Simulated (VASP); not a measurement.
# CaIr2 (Fd-3m) in VASP: a series of runs, part 2 of 2

VASP 6.6.1.

## (3) Single point, r2SCAN (18.84 Å³/atom)

This run uses another cell than the first one, of 18.84 Å³/atom.

Contents of POSCAR:

```
CaIr2
1.0
    0.0000000000      3.8373673938      3.8373673938
    3.8373673938      0.0000000000      3.8373673938
    3.8373673938      3.8373673938      0.0000000000
Ca Ir
2 4
Direct
    0.2500000000      0.2500000000      0.2500000000
    0.0000000000      0.0000000000      0.0000000000
    0.6250000000      0.6250000000      0.6250000000
    0.1250000000      0.6250000000      0.6250000000
    0.6250000000      0.1250000000      0.6250000000
    0.6250000000      0.6250000000      0.1250000000
```

Contents of INCAR.step1:

```
ALGO = Normal
EDIFF = 1E-4
ENCUT = 520
GGA = PE
ISMEAR = 0
LASPH = True
LCHARG = False
LREAL = False
LWAVE = True
NBANDS = 37
NELM = 80
PREC = Accurate
SIGMA = 0.1
```

Contents of INCAR.step2:

```
ALGO = Normal
EDIFF = 1E-6
ENCUT = 520
ISIF = 2
ISMEAR = 0
ISTART = 1
LASPH = True
LCHARG = True
LELF = True
LMIXTAU = True
LREAL = False
LVHAR = True
LWAVE = False
METAGGA = R2SCAN
NBANDS = 37
NELM = 80
PREC = Accurate
SIGMA = 0.1
```

Contents of KPOINTS:

```
k-points
0
Gamma
  8 8 8
```

Potentials or basis: VASP PAW PBE potentials, release 64 (Ca_sv, Ir).

On the command line:

```
> cat potpaw_PBE.64/Ca_sv/POTCAR potpaw_PBE.64/Ir/POTCAR > POTCAR
> cp INCAR.step1 INCAR
> mpirun -np 1 vasp_std > vasp.out
> cp INCAR.step2 INCAR
> mpirun -np 1 vasp_std > vasp.out
```

OUTCAR:

```text
EDIFF = 1E-6
   ENCUT = 520
   ISIF = 2
   ISMEAR = 0
   ISTART = 1
   LASPH = True
   LREAL = False
   METAGGA = R2SCAN
   NELM = 80
   PREC = Accurate

 ion  position               nearest neighbor table
   1  0.250  0.250  0.250-   4 3.18   5 3.18   6 3.18   3 3.18   4 3.18   5 3.18   3 3.18   4 3.18
                             6 3.18   3 3.18   5 3.18   6 3.18
   2  0.000  0.000  0.000-   4 3.18   5 3.18   6 3.18   3 3.18   4 3.18   6 3.18   3 3.18   4 3.18
                             5 3.18   3 3.18   5 3.18   6 3.18
   3  0.625  0.625  0.625-   4 2.71   5 2.71   6 2.71   6 2.71   5 2.71   4 2.71   2 3.18   1 3.18
                             2 3.18   1 3.18   2 3.18   1 3.18
   4  0.125  0.625  0.625-   3 2.71   6 2.71   5 2.71   3 2.71   5 2.71   6 2.71   1 3.18   2 3.18
                             1 3.18   2 3.18   1 3.18   2 3.18
   5  0.625  0.125  0.625-   3 2.71   6 2.71   3 2.71   4 2.71   6 2.71   4 2.71   1 3.18   2 3.18
                             2 3.18   1 3.18   2 3.18   1 3.18
   6  0.625  0.625  0.125-   3 2.71   3 2.71   4 2.71   5 2.71   5 2.71   4 2.71   1 3.18   2 3.18
                             2 3.18   1 3.18   2 3.18   1 3.18

  LATTYP: Found a face centered cubic cell.
 ALAT       =     7.6747347876

  Lattice vectors:

 A1 = (   0.0000000000,   3.8373673938,   3.8373673938)
 A2 = (   3.8373673938,   0.0000000000,   3.8373673938)
 A3 = (   3.8373673938,   3.8373673938,   0.0000000000)

Analysis of symmetry for initial positions (statically):
=====================================================================
 Subroutine PRICEL returns:
 Original cell was already a primitive cell.

 Routine SETGRP: Setting up the symmetry group for a
 face centered cubic supercell.

 Subroutine GETGRP returns: Found 48 space group operations
 (whereof 24 operations were pure point group operations)
 out of a pool of 48 trial point group operations.

The static configuration has the point symmetry T_d .
 The point group associated with its full space group is O_h .

Analysis of symmetry for dynamics (positions and initial velocities):
=====================================================================
[... 139 lines left out ...]
     AMIX_MAG =   1.60;   BMIX_MAG =  1.00
  volume/ion in A,a.u.               =      18.84       127.11
  Fermi-wavevector in a.u.,A,eV,Ry     =   1.295470  2.448084 22.833886  1.678243
  Thomas-Fermi vector in A             =   2.426988
   LORBIT       =      0    0 simple, 1 ext, 2 COOP (PROOUT), +10 PAW based schemes
   METAGGA = R2SCAN    functional components
   LHFCALC =     F    Hartree Fock is set to
   AEXX    =    0.0000 exact exchange contribution
   IVDW    =     0    specifies the selected vdW correction
   LEPSILON=     F    determine dielectric tensor
   LRPA    =     F    only Hartree local field effects (RPA)
 non-spin polarized calculation
 Gauss-broadening in eV      SIGMA  =   0.10
  energy-cutoff  :      520.00
  volume of cell :      113.01
 maximum number of plane-waves:      3071
   NGX = 21   NGY = 21   NGZ = 21

 number of electron      56.0000007 magnetization

 Free energy of the ion-electron system (eV)
  ---------------------------------------------------
  ext. energy  EPLUGINS =         0.00000000
  ---------------------------------------------------
  free energy    TOTEN  =      -226.58546725 eV

  energy without entropy =     -226.55583757  energy(sigma->0) =     -226.57065241

 E-fermi :   5.8219     XC(G=0): -12.5280

 val. band max:        5.8059317680   @ k =   0.5000   0.0000   0.0000
 cond. band min:       5.8310151011   @ k =  -0.3750   0.2500   0.1250
 fundamental gap:      0.0250833331
 Fermi energy:         5.8218985912

 k-point     1 :       0.0000    0.0000    0.0000
  band No.  band energies     occupation
      1     -35.9021      2.00000
      2     -35.8301      2.00000
      3     -16.1590      2.00000
      4     -16.1590      2.00000
      5     -16.1589      2.00000
      6     -15.9697      2.00000
[... 949 lines left out ...]
     36       9.8437      0.00000
     37      10.6354      0.00000

 [... further k-points ...]
[... 5 lines left out ...]
  --------------------------------------------------------------------------------------
  -------------------------------------------------------------------------------------
  Total       -5.9540744     -5.9540744     -5.9540744      0.0000000     -0.0000000      0.0000000
  in kB      -84.4101549    -84.4101549    -84.4101549      0.0000000     -0.0000000      0.0000000
  external PRESSURE =     -84.4101549 kB  Pullay stress =       0.0000000 kB

 VOLUME and BASIS-vectors are now :
 -----------------------------------------------------------------------------
  energy-cutoff  :      520.00
  volume of cell :      113.01
      direct lattice vectors                 reciprocal lattice vectors
     0.000000000  3.837367394  3.837367394    -0.130297662  0.130297662  0.130297662
     3.837367394  0.000000000  3.837367394     0.130297662 -0.130297662  0.130297662
     3.837367394  3.837367394  0.000000000     0.130297662  0.130297662 -0.130297662

 POSITION                                       TOTAL-FORCE (eV/Angst)
 -----------------------------------------------------------------------------------
      1.91868      1.91868      1.91868         0.000000      0.000000      0.000000
      0.00000      0.00000      0.00000        -0.000000     -0.000000     -0.000000
      4.79671      4.79671      4.79671        -0.000000      0.000000     -0.000000
      4.79671      2.87803      2.87803        -0.000000      0.000000     -0.000000
      2.87803      4.79671      2.87803        -0.000000      0.000000     -0.000000
      2.87803      2.87803      4.79671        -0.000000      0.000000     -0.000000
 -----------------------------------------------------------------------------------
    total drift:                                0.000000      0.000000      0.000000

  FREE ENERGIE OF THE ION-ELECTRON SYSTEM (eV)
  ---------------------------------------------------
  free  energy   TOTEN  =      -226.5854672507 eV

  energy  without entropy=     -226.5558375745  energy(sigma->0) =     -226.57065241
```

Run time: 9.5 min. Hardware: 1 thread of Intel Xeon 8259CL, shared host; peak memory 0.32 GiB.

What came out:

* Free energy: -226.5855 eV
* Pressure: -8.4 GPa
* Band gap on the k mesh: zero (bands 28 and 29 overlap by 1.29 eV)

Caveat: the cell stands under tension; the PAW data sets were made with another functional, which shifts forces and pressure a little; spin-orbit coupling is left out, which moves the levels of the heavy elements.

## (4) Single point, r2SCAN (19.55 Å³/atom)

This run uses another cell than the first one, of 19.55 Å³/atom.

POSCAR, as its differences from that of step 3:

```diff
@@ -2,5 +2,5 @@
 1.0
-    0.0000000000      3.8373673938      3.8373673938
-    3.8373673938      0.0000000000      3.8373673938
-    3.8373673938      3.8373673938      0.0000000000
+    0.0000000000      3.8850414287      3.8850414287
+    3.8850414287      0.0000000000      3.8850414287
+    3.8850414287      3.8850414287      0.0000000000
 Ca Ir
```

Contents of INCAR.step1:

```
SYSTEM = CaIr2
PREC = Accurate ; ENCUT = 520
ISMEAR = 0 ; SIGMA = 0.1
LREAL = .False. ; LASPH = .True.
NELM = 100 ; NBANDS = 37
GGA = PE ; ALGO = Normal
EDIFF = 1E-4 ; LWAVE = .True.
LCHARG = .False.
```

Contents of INCAR.step2:

```
SYSTEM = CaIr2
PREC = Accurate ; ENCUT = 520
EDIFF = 1E-6 ; ISMEAR = 0
SIGMA = 0.1 ; LREAL = .False.
LASPH = .True. ; NELM = 100
ALGO = Normal ; ISIF = 2
LWAVE = .False. ; LCHARG = .True.
METAGGA = R2SCAN ; LMIXTAU = .True.
LELF = .True. ; LVHAR = .True.
NBANDS = 37 ; ISTART = 1
```

Contents of KPOINTS:

```
regular mesh
0
Gamma
  8 8 8
  0 0 0
```

On the command line:

```
> cat potpaw_PBE.64/Ca_sv/POTCAR potpaw_PBE.64/Ir/POTCAR > POTCAR
> cp INCAR.step1 INCAR
> mpirun -np 1 vasp_std > vasp.out
> cp INCAR.step2 INCAR
> mpirun -np 1 vasp_std > vasp.out
```

It took 12 min on 1 thread of Intel Xeon 8259CL, shared host; peak memory 0.35 GiB.

It converged, with:

| Item | Value |
| --- | --- |
| Free energy | -226.2971 eV |
| Pressure | -13.2 GPa |
| Band gap on the k mesh | zero (bands 28 and 29 overlap by 1.29 eV) |

Levels at points of the mesh, in eV from the Fermi level:
```
           k point  band 24  band 25  band 26  band 27  band 28  band 29  band 30  band 31  band 32  band 33
(0.00, 0.00, 0.00)    -0.28    -0.16    -0.16     1.11     1.11     1.11     1.28     1.40     1.40     2.25
(0.50, 0.00, 0.00)    -1.97    -0.43    -0.43    -0.37    -0.02    -0.02     1.82     2.25     2.51     2.51
(0.50, 0.50, 0.00)    -2.01    -1.68    -1.68    -0.32    -0.32    -0.14    -0.14     1.81     1.81     3.66
```

Caveat: the cell stands under tension; the PAW data sets were made with another functional, which shifts forces and pressure a little; spin-orbit coupling is left out, which moves the levels of the heavy elements.

## (5) The runs side by side

```csv
cell,gap on the mesh (eV),pressure (GPa)
"a = 5.375 Å, angles 60.0°, 6 atoms",none,-4.1
"a = 5.427 Å, angles 60.0°, 6 atoms",none,-8.4
"a = 5.494 Å, angles 60.0°, 6 atoms",none,-13.2
```

Alike in all rows: task single point; level r2SCAN; potentials or basis VASP PAW PBE potentials, release 64 (Ca_sv, Ir); no spin polarisation; k mesh 8 × 8 × 8; cutoff (eV) 520; smearing gaussian 0.1 eV.

Caveats: the cell stands under tension; the PAW data sets were made with another functional, which shifts forces and pressure a little; spin-orbit coupling is left out, which moves the levels of the heavy elements.

Absolute energies hang on the potentials; compare differences alone.
